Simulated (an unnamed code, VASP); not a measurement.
**MoSe2: VASP beside the unnamed code**

Wanted: the spread between two codes on one cell, functional and k mesh. The cell is taken from a series of runs on this material, whose earlier steps may have relaxed, scaled, displaced or heated it; both programs get it as it stands.

Calculated with the unnamed code; plane waves, with VASP 6.6.1 beside it; LDA.

### Step 1. Starting point

It takes space group P6_3/mmc (No. 194, hexagonal). Conventional cell: a = 3.288 Å, b = 3.288 Å, c = 12.900 Å, α = 90.00°, β = 90.00°, γ = 120.00°. Mo has 6 Se at 2.51 Å nearest. Nearest to Se lie 3 Mo at 2.51 Å. Farther neighbours and most contacts between anions are not listed.

Structure file:

```xyz
6
Lattice="3.2880 0.0000 0.0000 -1.6440 2.8475 0.0000 0.0000 0.0000 12.9000" Properties=species:S:1:pos:R:3 pbc="T T T"
Mo    0.0000    1.8983    3.2250
Mo    1.6440    0.9492    9.6750
Se    0.0000    1.8983    8.0302
Se    1.6440    0.9492    1.5802
Se    0.0000    1.8983   11.3198
Se    1.6440    0.9492    4.8698
```

### Step 2. VASP: dielectric response, LDA

The response to a field tests empty states and converges slowly with the mesh.

Lines of VASP's logs that name or quote its potential files are left out.

File INCAR:

```
SYSTEM = MoSe2
PREC = Accurate
ENCUT = 400
EDIFF = 1E-08
NELM = 120
ISMEAR = 0
SIGMA = 0.01
LREAL = .FALSE.
ALGO = Normal
GGA = PW92
NBANDS = 32
LASPH = .TRUE.
LORBIT = 11
LWAVE = .FALSE.
LCHARG = .FALSE.
ISIF = 2
LEPSILON = .TRUE.
GGA_COMPAT = .FALSE.
EFERMI = MIDGAP
KPAR = 2
```

File POSCAR:

```
MoSe2
1.0
    3.2880000000      0.0000000000      0.0000000000
   -1.6440000000      2.8474915276      0.0000000000
    0.0000000000      0.0000000000     12.9000000000
Mo Se
2 4
Direct
    0.3333333334      0.6666666668      0.2500000000
    0.6666666668      0.3333333334      0.7500000000
    0.3333333334      0.6666666668      0.6224950393
    0.6666666668      0.3333333334      0.1224950393
    0.3333333334      0.6666666668      0.8775049607
    0.6666666668      0.3333333334      0.3775049607
```

File KPOINTS:

```
Automatic mesh
0
Gamma
9 9 2
0 0 0
```

The projector-augmented-wave data sets are Mo_sv and Se (LDA family, release 64).

Launch:

```
> mpirun -np 2 vasp_std
```

Numbers of over 12 decimals in the logs are rounded to 6 here.

The log of the run:

```text
[banner, memory and clock lines left out]
running    2 mpi-ranks, on    1 nodes
 distrk:  each k-point on    1 cores,    2 groups
 distr:  one band on    1 cores,    1 groups

 POSCAR found type information on POSCAR MoSe
 POSCAR found :  2 types and       6 ions
|                                                                             |
|               ----> ADVICE to this user running VASP <----                  |
|                                                                             |
|     You enforced a specific xc type in the INCAR file but a different       |
|     [... a line on the potential file left out ...]
|     I HOPE YOU KNOW WHAT YOU ARE DOING!                                     |
|                                                                             |

 LDA part: xc-table for (Slater(with rela. corr.)+PW92), standard interpolation
 POSCAR, INCAR and KPOINTS ok, starting setup
 FFT: planning ... GRIDC
 FFT: planning ... GRID_SOFT
 FFT: planning ... GRID
 WAVECAR not read
 entering main loop
       N       E                     dE             d eps       ncg     rms          rms(c)
DAV:   1     0.378839509243E+03    0.37884E+03   -0.25293E+04  1776   0.124E+03
DAV:   2    -0.265924346859E+02   -0.40543E+03   -0.39481E+03  1888   0.348E+02
DAV:   3    -0.468939183822E+02   -0.20301E+02   -0.20122E+02  1936   0.681E+01
DAV:   4    -0.472819795250E+02   -0.38806E+00   -0.38728E+00  1848   0.916E+00
DAV:   5    -0.472899666985E+02   -0.79872E-02   -0.79842E-02  1960   0.110E+00    0.266E+01
DAV:   6    -0.459336160605E+02    0.13564E+01   -0.13509E+01  1744   0.210E+01    0.735E+00
DAV:   7    -0.455540321567E+02    0.37958E+00   -0.76665E+00  1712   0.145E+01    0.703E+00
DAV:   8    -0.452276233881E+02    0.32641E+00   -0.11626E+00  1872   0.617E+00    0.166E+00
DAV:   9    -0.452281008340E+02   -0.47745E-03   -0.10446E-01  1944   0.153E+00    0.783E-01
DAV:  10    -0.452239092424E+02    0.41916E-02   -0.21581E-02  1928   0.918E-01    0.938E-02
DAV:  11    -0.452239702522E+02   -0.61010E-04   -0.80030E-04  1888   0.152E-01    0.436E-02
DAV:  12    -0.452239550272E+02    0.15225E-04   -0.76664E-05  1856   0.467E-02    0.228E-02
DAV:  13    -0.452239532077E+02    0.18195E-05   -0.45021E-05  1968   0.364E-02    0.148E-02
DAV:  14    -0.452239525452E+02    0.66252E-06   -0.51758E-06  1904   0.138E-02    0.161E-03
DAV:  15    -0.452239526107E+02   -0.65465E-07   -0.37360E-07  1888   0.248E-03    0.197E-03
DAV:  16    -0.452239525796E+02    0.31009E-07   -0.17680E-07  1968   0.244E-03    0.257E-04
DAV:  17    -0.452239525802E+02   -0.59754E-09   -0.50311E-09  1104   0.436E-04
   1 F= -.45223953E+02 E0= -.45223953E+02  d E =0.000000E+00
 Linear response reoptimize wavefunctions to high precision
DAV:   1    -0.452239525803E+02   -0.82764E-10   -0.52978E-10  1096   0.121E-04
 Linear response G [H, r] |phi>, progress :
  Direction:   1
       N       E                     dE             d eps       ncg     rms
RMM:   1    -0.281651801722E+03   -0.28165E+03   -0.19717E+02  2706   0.290E+02
RMM:   2    -0.259356092179E+03    0.22296E+02   -0.13114E+02  2389   0.485E+01
RMM:   3    -0.260856856391E+03   -0.15008E+01   -0.11404E+01  2828   0.119E+01
RMM:   4    -0.261024685433E+03   -0.16783E+00   -0.12327E+00  2939   0.286E+00
RMM:   5    -0.261037354506E+03   -0.12669E-01   -0.11204E-01  3067   0.908E-01
RMM:   6    -0.261038629962E+03   -0.12755E-02   -0.12974E-02  3117   0.315E-01
RMM:   7    -0.261038764246E+03   -0.13428E-03   -0.76287E-04  3232   0.694E-02
RMM:   8    -0.261038772540E+03   -0.82944E-05    0.44809E-04  3215   0.221E-02
RMM:   9    -0.261038775665E+03   -0.31252E-05   -0.12123E-03  3329   0.966E-03
RMM:  10    -0.261038775475E+03    0.19005E-06   -0.46240E-05  3235   0.532E-03
RMM:  11    -0.261038776215E+03   -0.73941E-06   -0.18002E-04  3170   0.380E-03
RMM:  12    -0.261038776016E+03    0.19867E-06    0.56606E-05  3111   0.326E-03
RMM:  13    -0.261038776122E+03   -0.10578E-06    0.75601E-05  2928   0.304E-03
RMM:  14    -0.261038775992E+03    0.13032E-06    0.10099E-04  2770   0.295E-03
RMM:  15    -0.261038776202E+03   -0.21059E-06    0.91978E-05  2673   0.291E-03
RMM:  16    -0.261038776055E+03    0.14692E-06    0.97079E-05  2605   0.290E-03
 Linear response G [H, r] |phi>, progress :
  Direction:   2
       N       E                     dE             d eps       ncg     rms
RMM:   1    -0.288215047120E+03   -0.28822E+03   -0.31417E+02  2744   0.291E+02
RMM:   2    -0.272124261002E+03    0.16091E+02   -0.13651E+02  2432   0.480E+01
RMM:   3    -0.273860293526E+03   -0.17360E+01   -0.11118E+01  2800   0.117E+01
RMM:   4    -0.274014301950E+03   -0.15401E+00   -0.11618E+00  2988   0.283E+00
RMM:   5    -0.274019578414E+03   -0.52765E-02   -0.92553E-02  3098   0.876E-01
RMM:   6    -0.274020459694E+03   -0.88128E-03   -0.11334E-02  3186   0.301E-01
[...]
RMM:   8    -0.268493611881E+03   -0.21100E-04   -0.65401E-04  3141   0.213E-02
RMM:   9    -0.268493609899E+03    0.19828E-05   -0.11475E-03  3211   0.936E-03
RMM:  10    -0.268493611438E+03   -0.15391E-05   -0.44376E-04  2956   0.556E-03
RMM:  11    -0.268493611541E+03   -0.10303E-06   -0.16927E-04  2877   0.430E-03
RMM:  12    -0.268493611175E+03    0.36521E-06   -0.22457E-04  2797   0.391E-03
RMM:  13    -0.268493611286E+03   -0.11011E-06   -0.10187E-04  2653   0.373E-03
[...]
Linear response to external field (no local field effect), progress :
  Direction:   3
       N       E                     dE             d eps       ncg     rms          rms(c)
RMM:   1    -0.327884768661E+01   -0.32788E+01   -0.16176E+01  3259   0.785E+00
RMM:   2    -0.351448894661E+01   -0.23564E+00   -0.17012E-01  2400   0.125E+00
RMM:   3    -0.351877482489E+01   -0.42859E-02   -0.19139E-02  2511   0.249E-01
RMM:   4    -0.351895806146E+01   -0.18324E-03   -0.91300E-04  2703   0.566E-02
RMM:   5    -0.351897212137E+01   -0.14060E-04   -0.82674E-05  2649   0.150E-02
RMM:   6    -0.351897305287E+01   -0.93150E-06   -0.70882E-06  2505   0.417E-03
RMM:   7    -0.351897314288E+01   -0.90012E-07   -0.20628E-06  2185   0.147E-03
RMM:   8    -0.351897315308E+01   -0.10201E-07   -0.24687E-06  1968   0.732E-04
RMM:   9    -0.351897315366E+01   -0.58674E-09   -0.10482E-06  1692   0.546E-04
RMM:  10    -0.351897315787E+01   -0.42084E-08   -0.28365E-06  1457   0.488E-04
RMM:  11    -0.351897315356E+01    0.43112E-08    0.65566E-07  1294   0.475E-04
RMM:  12    -0.351897315826E+01   -0.47023E-08    0.49587E-07  1260   0.472E-04
RMM:  13    -0.351897315769E+01    0.57679E-09    0.31915E-08  1254   0.471E-04
 change of polarisation eV/A/(eV/A) component  3 :    -0.000     0.000     7.038
 dielectric tensor                  component  3 :    -0.000     0.000    11.545
 Linear response to external field, progress :
  Direction:   1
       N       E                     dE             d eps       ncg     rms          rms(c)
RMM:   1    -0.527272904631E+01   -0.52727E+01   -0.32815E+01  7126   0.845E+00
RMM:   2    -0.559639864741E+01   -0.32367E+00   -0.32649E-01  5112   0.143E+00    0.453E+00
RMM:   3    -0.538163250214E+01    0.21477E+00   -0.18171E-01  5116   0.249E+00    0.238E+00
RMM:   4    -0.549589949371E+01   -0.11427E+00   -0.19631E-01  5297   0.232E+00    0.452E-01
RMM:   5    -0.552732732133E+01   -0.31428E-01   -0.33750E-03  5357   0.551E-01    0.580E-02
RMM:   6    -0.552926835625E+01   -0.19410E-02   -0.52954E-03  5477   0.141E-01    0.354E-02
RMM:   7    -0.552872386718E+01    0.54449E-03    0.87382E-04  5406   0.523E-02    0.148E-02
RMM:   8    -0.552923872725E+01   -0.51486E-03   -0.21507E-04  5481   0.221E-02    0.359E-03
RMM:   9    -0.552943985930E+01   -0.20113E-03   -0.13609E-04  5809   0.689E-03    0.149E-03
RMM:  10    -0.552940432882E+01    0.35530E-04    0.28528E-05  5725   0.196E-03    0.339E-04
RMM:  11    -0.552943178221E+01   -0.27453E-04   -0.85729E-06  5763   0.817E-04    0.120E-04
RMM:  12    -0.552943076521E+01    0.10170E-05   -0.72228E-06  5476   0.428E-04    0.288E-05
RMM:  13    -0.552943278964E+01   -0.20244E-05   -0.51180E-06  4317   0.328E-04    0.141E-05
RMM:  14    -0.552943161070E+01    0.11789E-05   -0.91677E-07  2828   0.296E-04    0.216E-06
 change of polarisation eV/A/(eV/A) component  1 :    10.530    -0.293     0.000
 dielectric tensor                  component  1 :    16.776    -0.439     0.000
 Linear response to external field, progress :
  Direction:   2
       N       E                     dE             d eps       ncg     rms          rms(c)
RMM:   1    -0.528191531177E+01   -0.52819E+01   -0.32906E+01  7160   0.845E+00
RMM:   2    -0.559697976870E+01   -0.31506E+00   -0.32892E-01  5140   0.144E+00    0.453E+00
RMM:   3    -0.538298013079E+01    0.21400E+00   -0.19031E-01  5101   0.248E+00    0.238E+00
RMM:   4    -0.549467666761E+01   -0.11170E+00   -0.18337E-01  5244   0.232E+00    0.454E-01
RMM:   5    -0.552585910100E+01   -0.31182E-01    0.28123E-03  5363   0.558E-01    0.930E-02
RMM:   6    -0.552981146190E+01   -0.39524E-02   -0.10372E-02  5383   0.156E-01    0.378E-02
RMM:   7    -0.552866133272E+01    0.11501E-02   -0.27833E-04  5422   0.569E-02    0.143E-02
RMM:   8    -0.552923363714E+01   -0.57230E-03    0.13479E-04  5665   0.203E-02    0.428E-03
RMM:   9    -0.552941484740E+01   -0.18121E-03   -0.40097E-04  5588   0.599E-03    0.182E-03
RMM:  10    -0.552940315201E+01    0.11695E-04   -0.32019E-05  5610   0.243E-03    0.614E-04
RMM:  11    -0.552941521656E+01   -0.12065E-04    0.71052E-06  5743   0.104E-03    0.234E-04
RMM:  12    -0.552942873178E+01   -0.13515E-04   -0.51862E-06  5814   0.529E-04    0.636E-05
RMM:  13    -0.552943183513E+01   -0.31034E-05   -0.70066E-06  4973   0.347E-04    0.191E-05
RMM:  14    -0.552943115615E+01    0.67898E-06   -0.20519E-06  3089   0.296E-04    0.870E-06
 change of polarisation eV/A/(eV/A) component  2 :    -0.289    10.530     0.000
 dielectric tensor                  component  2 :    -0.433    16.776     0.000
 Linear response to external field, progress :
  Direction:   3
       N       E                     dE             d eps       ncg     rms          rms(c)
RMM:   1    -0.327884768661E+01   -0.32788E+01   -0.16176E+01  3259   0.785E+00
RMM:   2    -0.351448909408E+01   -0.23564E+00   -0.17012E-01  2402   0.125E+00    0.441E+00
RMM:   3    -0.249933103415E+01    0.10152E+01   -0.47183E+00  2521   0.516E+00    0.145E+00
RMM:   4    -0.244183703312E+01    0.57494E-01   -0.59758E-01  2647   0.156E+00    0.854E-01
RMM:   5    -0.245735439253E+01   -0.15517E-01   -0.10102E-01  2372   0.102E+00    0.306E-01
RMM:   6    -0.246139649395E+01   -0.40421E-02   -0.19000E-02  2455   0.380E-01    0.125E-01
RMM:   7    -0.246610224413E+01   -0.47058E-02   -0.32097E-03  2630   0.123E-01    0.327E-02
RMM:   8    -0.246521015397E+01    0.89209E-03   -0.33138E-04  2527   0.431E-02    0.144E-02
RMM:   9    -0.246485110195E+01    0.35905E-03   -0.73267E-05  2649   0.147E-02    0.840E-03
RMM:  10    -0.246477913678E+01    0.71965E-04   -0.14971E-05  2690   0.859E-03    0.173E-03
RMM:  11    -0.246483425340E+01   -0.55117E-04    0.18007E-05  2675   0.262E-03    0.510E-04
RMM:  12    -0.246483117403E+01    0.30794E-05    0.16360E-05  2727   0.119E-03    0.221E-04
RMM:  13    -0.246483705155E+01   -0.58775E-05    0.13847E-05  2792   0.734E-04    0.126E-04
RMM:  14    -0.246483367751E+01    0.33740E-05    0.14217E-05  2530   0.454E-04    0.278E-05
RMM:  15    -0.246483231314E+01    0.13644E-05    0.13750E-05  2115   0.366E-04    0.167E-05
RMM:  16    -0.246483325394E+01   -0.94080E-06    0.13933E-05  1361   0.335E-04    0.124E-05
RMM:  17    -0.246483334236E+01   -0.88424E-07    0.12766E-05  1293   0.334E-04    0.670E-06
 change of polarisation eV/A/(eV/A) component  3 :    -0.000     0.000     4.721
 dielectric tensor                  component  3 :    -0.000     0.000     8.073
 Born effective charges drift removed
```

Hardware: 2 MPI ranks of Intel Xeon Platinum 8488C (Sapphire Rapids), shared host.

OUTCAR, selected parts (step 2):

```text
ion  position               nearest neighbor table
   1  0.333  0.667  0.250-   4 2.51   6 2.51   4 2.51   6 2.51   4 2.51   6 2.51
   2  0.667  0.333  0.750-   3 2.51   5 2.51   3 2.51   5 2.51   3 2.51   5 2.51
   3  0.333  0.667  0.622-   2 2.51   2 2.51   2 2.51
   4  0.667  0.333  0.122-   1 2.51   1 2.51   1 2.51
   5  0.333  0.667  0.878-   2 2.51   2 2.51   2 2.51
   6  0.667  0.333  0.378-   1 2.51   1 2.51   1 2.51

  LATTYP: Found a hexagonal cell.
 ALAT       =     3.2880000000
 C/A-ratio  =     3.9233576642

 Subroutine GETGRP returns: Found 24 space group operations
 (whereof 12 operations were pure point group operations)

The static configuration has the point symmetry D_3d.
 The point group associated with its full space group is D_6h.

 Found     24 irreducible k-points:

   k-points           NKPTS =     24   k-points in BZ     NKDIM =     24   number of bands    NBANDS=     32

   dimension x,y,z NGX =    24 NGY =   24 NGZ =   84
   dimension x,y,z NGXF=    48 NGYF=   48 NGZF=  168

   ENCUT  =  400.0 eV  29.40 Ry    5.42 a.u.   5.36  5.36 21.04*2*pi/ulx,y,z

   NELECT =      52.0000    total number of electrons

 k-points in reciprocal lattice and weights: Automatic mesh
   0.00000000  0.00000000  0.00000000       0.006
   0.11111111  0.00000000  0.00000000       0.037
   0.22222222 -0.00000000  0.00000000       0.037
   0.33333333  0.00000000  0.00000000       0.037
   0.44444444 -0.00000000  0.00000000       0.037
   0.11111111  0.11111111  0.00000000       0.037
   0.22222222  0.11111111  0.00000000       0.074
   0.33333333  0.11111111  0.00000000       0.074
   0.44444444  0.11111111  0.00000000       0.037
[...]
0.33333333  0.22222222  0.50000000       0.074
   0.33333333  0.33333333  0.50000000       0.012

 average (electrostatic) potential at core
       1 -75.4559       2 -75.4559       3 -58.0903       4 -58.0903       5 -58.0903
       6 -58.0903

  Total       -2.0473827     -2.0473827     -0.3678276     -0.0000000      0.0000000      0.0000000
  in kB      -27.1597422    -27.1597422     -4.8794501     -0.0000000      0.0000000      0.0000000
  external PRESSURE =     -19.7329781 kB  Pullay stress =       0.0000000 kB

  energy-cutoff  :      400.00
  volume of cell :      120.78
      direct lattice vectors                 reciprocal lattice vectors
     3.288000000  0.000000000  0.000000000     0.304136253  0.175593148  0.000000000
    -1.644000000  2.847491528  0.000000000     0.000000000  0.351186295  0.000000000
     0.000000000  0.000000000 12.900000000     0.000000000  0.000000000  0.077519380

 POSITION                                       TOTAL-FORCE (eV/Angst)
 -----------------------------------------------------------------------------------
      0.00000      1.89833      3.22500        -0.000000      0.000000      0.000000
      1.64400      0.94916      9.67500         0.000000     -0.000000      0.000000
      0.00000      1.89833      8.03019         0.000000     -0.000000     -0.058949
      1.64400      0.94916      1.58019        -0.000000      0.000000     -0.058949
      0.00000      1.89833     11.31981         0.000000     -0.000000      0.058949
      1.64400      0.94916      4.86981        -0.000000      0.000000      0.058949
 -----------------------------------------------------------------------------------
    total drift:                               -0.000000     -0.000001      0.000000

 MACROSCOPIC STATIC DIELECTRIC TENSOR (including local field effects in DFT)
 ------------------------------------------------------
          16.776471    -0.000000    -0.000000
           0.000000    16.776471     0.000000
           0.000000     0.000000     8.073486
 ------------------------------------------------------

 PIEZOELECTRIC TENSOR (including local field effects)  for field in x, y, z        (C/m^2)
          XX          YY          ZZ          XY          YZ          ZX
  --------------------------------------------------------------------------------
  x     0.00000     0.00000     0.00000     0.00000     0.00000     0.00000
  y     0.00000     0.00000     0.00000     0.00000     0.00000     0.00000
  z     0.00000     0.00000     0.00000     0.00000     0.00000     0.00000

 BORN EFFECTIVE CHARGES (including local field effects) (in |e|, cummulative output)
 ---------------------------------------------------------------------------------
 ion    1
    1    -1.84213     0.00000     0.00000
    2     0.00000    -1.84213     0.00000
    3    -0.00000    -0.00000    -1.09084
 ion    2
    1    -1.84213     0.00000    -0.00000
    2     0.00000    -1.84213     0.00000
    3    -0.00000    -0.00000    -1.09084
 ion    3
    1     0.92106     0.00000    -0.00000
    2     0.00000     0.92106     0.00000
    3     0.00000     0.00000     0.54542
 ion    4
    1     0.92106     0.00000     0.00000
    2     0.00000     0.92106     0.00000
    3     0.00000     0.00000     0.54542
 ion    5
    1     0.92106     0.00000     0.00000
    2     0.00000     0.92106     0.00000
    3    -0.00000    -0.00000     0.54542
 ion    6
    1     0.92106     0.00000    -0.00000
    2     0.00000     0.92106     0.00000
    3     0.00000     0.00000     0.54542
```

This run has no spin polarisation, so a moment on Mo, if there is one, isn't seen.

(Continued in part 2 of 2.)

[Lines on the potential files, build, host, timing and source positions are cut from VASP's logs without a mark.]

[Logs are printed without paths, hosts, clocks, repeated set-up lines and the standing remarks that a program may print on its own settings, such as how far it seeks lower states.]

[Hosts, paths, dates, database ids (printed as entryN), source tags and the programs' standing remarks are cut or masked in the printed files.]

[VASP runs that did not converge can be left out without a line of their own.]
